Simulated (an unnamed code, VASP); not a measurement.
# CoGe in two plane-wave programs

Aim: how closely do two programs agree when they are given the same cell, functional and k mesh? The cell is taken from a series of runs on this material, whose earlier steps may have relaxed, scaled, displaced or heated it; both programs get it as it stands.

Method: plane waves, with VASP 6.6.1 beside it; PBE, in the unnamed code.

**1. Set-up**

Symmetry: P2_13, No. 198, cubic system. Conventional cell: a = 4.634 Å, b = 4.634 Å, c = 4.634 Å, α = 90.00°, β = 90.00°, γ = 90.00°. Nearest to Co lie 7 Ge at 2.38 to 2.60 Å. Nearest to Ge lie 7 Co at 2.38 to 2.60 Å. Farther neighbours are not listed.

**2. VASP: relaxation of cell and atoms, PBE**

The relaxed volume is the usual yardstick between codes: in a stiff, nearly cubic crystal its relative difference is about their pressure difference at one cell divided by the bulk modulus.

Lines of VASP's logs that name or quote its potential files are left out.

INCAR reads:

```
SYSTEM = CoGe
PREC = Accurate
ENCUT = 600
EDIFF = 1E-07
NELM = 120
ISMEAR = -1
SIGMA = 0.1
LREAL = .FALSE.
ALGO = Normal
GGA = PE
NBANDS = 57
LASPH = .TRUE.
LORBIT = 11
LWAVE = .FALSE.
LCHARG = .FALSE.
ISIF = 3
IBRION = 2
NSW = 80
EDIFFG = -0.005
GGA_COMPAT = .FALSE.
NELMIN = 4
KPAR = 2
```

POSCAR reads:

```
CoGe
1.0
    4.6340000000      0.0000000000      0.0000000000
    0.0000000000      4.6340000000      0.0000000000
    0.0000000000      0.0000000000      4.6340000000
Co Ge
4 4
Direct
    0.1368305999      0.1368305999      0.1368305999
    0.3631694001      0.8631694001      0.6368305999
    0.6368305999      0.3631694001      0.8631694001
    0.8631694001      0.6368305999      0.3631694001
    0.8398081571      0.8398081571      0.8398081571
    0.6601918429      0.1601918429      0.3398081571
    0.3398081571      0.6601918429      0.1601918429
    0.1601918429      0.3398081571      0.6601918429
```

KPOINTS reads:

```
Automatic mesh
0
Gamma
7 7 7
0 0 0
```

The projector-augmented-wave data sets are Co and Ge_d (PBE family, release 64).

The run is started by

```console
> mpirun -np 2 vasp_std
```

Numbers of over 12 decimals in the logs are rounded to 6 here.

The program printed:

```text
[banner, memory and clock lines left out]
running    2 mpi-ranks, on    1 nodes
 distrk:  each k-point on    1 cores,    2 groups
 distr:  one band on    1 cores,    1 groups

 POSCAR found type information on POSCAR CoGe
 POSCAR found :  2 types and       8 ions
 LDA part: xc-table for (Slater+PW92), standard interpolation
 POSCAR, INCAR and KPOINTS ok, starting setup
 FFT: planning ... GRIDC
 FFT: planning ... GRID_SOFT
 FFT: planning ... GRID
 WAVECAR not read
 entering main loop
       N       E                     dE             d eps       ncg     rms          rms(c)
DAV:   1     0.107601929414E+04    0.10760E+04   -0.41356E+04  3273   0.473E+03
DAV:   2     0.183834972993E+03   -0.89218E+03   -0.84890E+03  2736   0.111E+03
DAV:   3    -0.329273907167E+02   -0.21676E+03   -0.20726E+03  2736   0.299E+02
DAV:   4    -0.514679260130E+02   -0.18541E+02   -0.18199E+02  3147   0.977E+01
DAV:   5    -0.519836143320E+02   -0.51569E+00   -0.51429E+00  3015   0.185E+01    0.207E+01
DAV:   6    -0.567399060041E+02   -0.47563E+01   -0.62479E+01  3607   0.709E+01    0.243E+01
DAV:   7    -0.479038268735E+02    0.88361E+01   -0.31379E+01  3035   0.555E+01    0.439E+00
DAV:   8    -0.479407517883E+02   -0.36925E-01   -0.25255E+00  3080   0.729E+00    0.211E+00
DAV:   9    -0.478883575907E+02    0.52394E-01   -0.19387E-01  3213   0.430E+00    0.360E-01
DAV:  10    -0.478879154123E+02    0.44218E-03   -0.19564E-02  3058   0.119E+00    0.183E-01
DAV:  11    -0.478877449724E+02    0.17044E-03   -0.15647E-03  3752   0.363E-01    0.916E-02
DAV:  12    -0.478877599343E+02   -0.14962E-04   -0.16882E-04  3556   0.131E-01    0.196E-02
DAV:  13    -0.478877593619E+02    0.57240E-06   -0.12750E-05  3390   0.386E-02    0.473E-03
DAV:  14    -0.478877591171E+02    0.24475E-06   -0.16751E-06  3540   0.115E-02    0.182E-03
DAV:  15    -0.478877588510E+02    0.26610E-06   -0.26410E-07  2243   0.475E-03    0.486E-04
DAV:  16    -0.478877587768E+02    0.74258E-07   -0.64480E-08  1447   0.222E-03
   1 F= -.47887759E+02 E0= -.47826742E+02  d E =-.478878E+02
[...]
2 F= -.47888001E+02 E0= -.47826365E+02  d E =-.242152E-03
[...]
3 F= -.47888056E+02 E0= -.47826608E+02  d E =-.297257E-03
[...]
4 F= -.47888279E+02 E0= -.47826823E+02  d E =-.223290E-03
[...]
5 F= -.47888412E+02 E0= -.47826939E+02  d E =-.356119E-03
[...]
6 F= -.47888426E+02 E0= -.47826957E+02  d E =-.370162E-03
[...]
7 F= -.47888500E+02 E0= -.47826983E+02  d E =-.733867E-04
 trial-energy change:   -0.000073  1 .order   -0.000076   -0.000099   -0.000053
 step:   2.7295(harm=  2.7295)  dis= 0.00172  next Energy=   -47.888533 (dE=-0.107E-03)
 bond charge predicted
       N       E                     dE             d eps       ncg     rms          rms(c)
DAV:   1    -0.478885409976E+02   -0.41346E-04   -0.45849E-02  3319   0.962E-01    0.720E-02
DAV:   2    -0.478885861817E+02   -0.45184E-04   -0.10849E-03  3790   0.248E-01    0.546E-02
DAV:   3    -0.478885427805E+02    0.43401E-04   -0.27787E-04  2993   0.170E-01    0.330E-02
DAV:   4    -0.478885253516E+02    0.17429E-04   -0.47869E-05  3269   0.699E-02    0.807E-03
DAV:   5    -0.478885236999E+02    0.16517E-05   -0.49119E-06  3058   0.196E-02    0.289E-03
DAV:   6    -0.478885234368E+02    0.26311E-06   -0.50417E-07  2581   0.642E-03    0.143E-03
DAV:   7    -0.478885233553E+02    0.81493E-07   -0.48570E-08  1396   0.249E-03
   8 F= -.47888523E+02 E0= -.47826952E+02  d E =-.971599E-04
 curvature:  -1.93 expect dE=-0.921E-06 dE for cont linesearch -0.138E-06
 trial: gam= 0.00000 g(F)=  0.874E-07 g(S)=  0.391E-06 ort =-0.282E-05 (trialstep = 0.155E+01)
 search vector abs. value=  0.478E-06
 reached required accuracy - stopping structural energy minimisation
```

From OUTCAR (step 2):

```text
ion  position               nearest neighbor table
   1  0.137  0.137  0.137-   5 2.38   6 2.40   7 2.40   8 2.40   7 2.60   8 2.60   6 2.60   3 2.84
                             4 2.84   2 2.84   2 2.84   4 2.84   3 2.84
   2  0.363  0.863  0.637-   6 2.38   5 2.40   7 2.40   8 2.40   7 2.60   8 2.60   5 2.60   1 2.84
                             1 2.84   3 2.84   3 2.84   4 2.84   4 2.84
   3  0.637  0.363  0.863-   7 2.38   6 2.40   5 2.40   8 2.40   8 2.60   6 2.60   5 2.60   1 2.84
                             4 2.84   2 2.84   2 2.84   4 2.84   1 2.84
   4  0.863  0.637  0.363-   8 2.38   6 2.40   7 2.40   5 2.40   6 2.60   5 2.60   7 2.60   1 2.84
                             3 2.84   2 2.84   1 2.84   2 2.84   3 2.84
   5  0.840  0.840  0.840-   1 2.38   2 2.40   3 2.40   4 2.40   3 2.60   4 2.60   2 2.60   6 2.87
                             7 2.87   8 2.87   6 2.87   8 2.87   7 2.87
   6  0.660  0.160  0.340-   2 2.38   1 2.40   3 2.40   4 2.40   3 2.60   4 2.60   1 2.60   8 2.87
                             5 2.87   5 2.87   7 2.87   7 2.87   8 2.87
   7  0.340  0.660  0.160-   3 2.38   2 2.40   1 2.40   4 2.40   4 2.60   2 2.60   1 2.60   8 2.87
                             5 2.87   8 2.87   6 2.87   6 2.87   5 2.87
   8  0.160  0.340  0.660-   4 2.38   2 2.40   3 2.40   1 2.40   2 2.60   1 2.60   3 2.60   7 2.87
                             5 2.87   7 2.87   5 2.87   6 2.87   6 2.87

  LATTYP: Found a simple cubic cell.
 ALAT       =     4.6340000000

 Subroutine GETGRP returns: Found 12 space group operations
 (whereof  3 operations were pure point group operations)

The static configuration has the point symmetry C_3 .
 The point group associated with its full space group is T   .

 Found     24 irreducible k-points:

   k-points           NKPTS =     24   k-points in BZ     NKDIM =     24   number of bands    NBANDS=     57

   dimension x,y,z NGX =    40 NGY =   40 NGZ =   40
   dimension x,y,z NGXF=    80 NGYF=   80 NGZF=   80

   ENCUT  =  600.0 eV  44.10 Ry    6.64 a.u.   9.26  9.26  9.26*2*pi/ulx,y,z

   NELECT =      92.0000    total number of electrons

 k-points in reciprocal lattice and weights: Automatic mesh
   0.00000000  0.00000000  0.00000000       0.003
   0.14285714  0.00000000  0.00000000       0.017
   0.28571429  0.00000000  0.00000000       0.017
   0.42857143  0.00000000  0.00000000       0.017
   0.14285714  0.14285714  0.00000000       0.035
   0.28571429  0.14285714  0.00000000       0.035
  -0.14285714  0.28571429  0.00000000       0.035
   0.42857143  0.14285714  0.00000000       0.035
  -0.14285714  0.42857143  0.00000000       0.035
[...]
0.42857143  0.42857143  0.28571429       0.070
   0.42857143  0.42857143  0.42857143       0.023

 average (electrostatic) potential at core
       1 -78.1684       2 -78.1684       3 -78.1684       4 -78.1684       5 -69.3146
       6 -69.3146       7 -69.3146       8 -69.3146

 E-fermi :  10.1779

 k-point     1 :       0.0000    0.0000    0.0000
  band No.  band energies     occupation
    ...
     43       9.4607      1.99846
     44       9.4607      1.99846
     45      10.0330      1.61977
     46      10.0330      1.61977
     47      10.0330      1.61977
     48      11.8685      0.00000
     49      11.8685      0.00000
     50      11.8685      0.00000
     51      12.8516      0.00000
     52      12.8516      0.00000
    ...

 k-point     2 :       0.1429    0.0000    0.0000
  band No.  band energies     occupation
    ...
     42       9.4296      1.99888
     43       9.4651      1.99840
     44       9.5584      1.99593
     45       9.8924      1.89118
     46       9.9918      1.73069
     47      10.3453      0.31567
     48      11.3802      0.00001
     49      11.6363      0.00000
     50      12.0235      0.00000
     51      12.2204      0.00000
    ...

 k-point     3 :       0.2857    0.0000    0.0000
  band No.  band energies     occupation
    ...
     42       9.3559      1.99946
     43       9.4848      1.99805
     44       9.5788      1.99501
     45       9.8061      1.95256
     46       9.8817      1.90162
     47      10.9207      0.00119
     48      11.0807      0.00024
     49      11.3167      0.00002
     50      11.5395      0.00000
     51      12.0323      0.00000
    ...

  Total       -0.0046487     -0.0046487     -0.0046487     -0.0000000     -0.0000000      0.0000000
  in kB       -0.0746157     -0.0746157     -0.0746157     -0.0000000     -0.0000000      0.0000000
  external PRESSURE =      -0.0746157 kB  Pullay stress =       0.0000000 kB

  energy-cutoff  :      600.00
  volume of cell :       99.82
      direct lattice vectors                 reciprocal lattice vectors
     4.638768250 -0.000000000  0.000000000     0.215574468  0.000000000  0.000000000
    -0.000000000  4.638768250  0.000000000     0.000000000  0.215574468  0.000000000
     0.000000000 -0.000000000  4.638768250    -0.000000000 -0.000000000  0.215574468

 POSITION                                       TOTAL-FORCE (eV/Angst)
 -----------------------------------------------------------------------------------
      0.63015      0.63015      0.63015         0.000133      0.000133      0.000133
      1.68923      4.00861      2.94954        -0.000133     -0.000133      0.000133
      2.94954      1.68923      4.00861         0.000133     -0.000133     -0.000133
      4.00861      2.94954      1.68923        -0.000133      0.000133     -0.000133
      3.89365      3.89365      3.89365        -0.000365     -0.000365     -0.000365
      3.06450      0.74512      1.57427         0.000365      0.000365     -0.000365
      1.57427      3.06450      0.74512        -0.000365      0.000365      0.000365
      0.74512      1.57427      3.06450         0.000365     -0.000365      0.000365
 -----------------------------------------------------------------------------------
    total drift:                               -0.000000      0.000000     -0.000000

  FREE ENERGIE OF THE ION-ELECTRON SYSTEM (eV)
  ---------------------------------------------------
  free  energy   TOTEN  =       -47.8885233553 eV

  energy  without entropy=      -47.7653799248  energy(sigma->0) =      -47.82695164

 reached required accuracy - stopping structural energy minimisation

 total charge
# of ion       s       p       d       tot
------------------------------------------
    1        0.379   0.486   7.513   8.378
    2        0.379   0.486   7.513   8.378
    3        0.379   0.486   7.513   8.378
    4        0.379   0.486   7.513   8.378
    5        1.112   1.217  10.121  12.451
    6        1.112   1.217  10.121  12.451
    7        1.112   1.217  10.121  12.451
    8        1.112   1.217  10.121  12.451
--------------------------------------------------
tot          5.965   6.814  70.538  83.317

[... 3 further parts left out ...]
```

CONTCAR:

```
CoGe
   1.00000000000000
     4.6387682504950716   -0.0000000000000000    0.0000000000000000
    -0.0000000000000000    4.6387682504950716    0.0000000000000000
     0.0000000000000000   -0.0000000000000000    4.6387682504950716
  Co              Ge
     4     4
Direct
     0.1358451456658168    0.1358451456658168    0.1358451456658168
     0.3641548543341833    0.8641548543341832    0.6358451456658168
     0.6358451456658168    0.3641548543341833    0.8641548543341832
     0.8641548543341832    0.6358451456658168    0.3641548543341833
     0.8393720037544317    0.8393720037544317    0.8393720037544317
     0.6606279962455683    0.1606279962455683    0.3393720037544317
     0.3393720037544317    0.6606279962455683    0.1606279962455683
     0.1606279962455683    0.3393720037544317    0.6606279962455683
```

This run has no spin polarisation, so a moment on Co, if there is one, isn't seen. The run keeps the 12 symmetry operations of its start, so it cannot find a distortion of lower symmetry.

(Continued in part 2 of 2.)

[Lines on the potential files, build, host, timing and source positions are cut from VASP's logs without a mark.]

[Logs are printed without paths, hosts, clocks, repeated set-up lines and the standing remarks that a program may print on its own settings, such as how far it seeks lower states.]

[Hosts, paths, dates, database ids (printed as entryN), source tags and the programs' standing remarks are cut or masked in the printed files.]

[VASP runs that did not converge can be left out without a line of their own.]
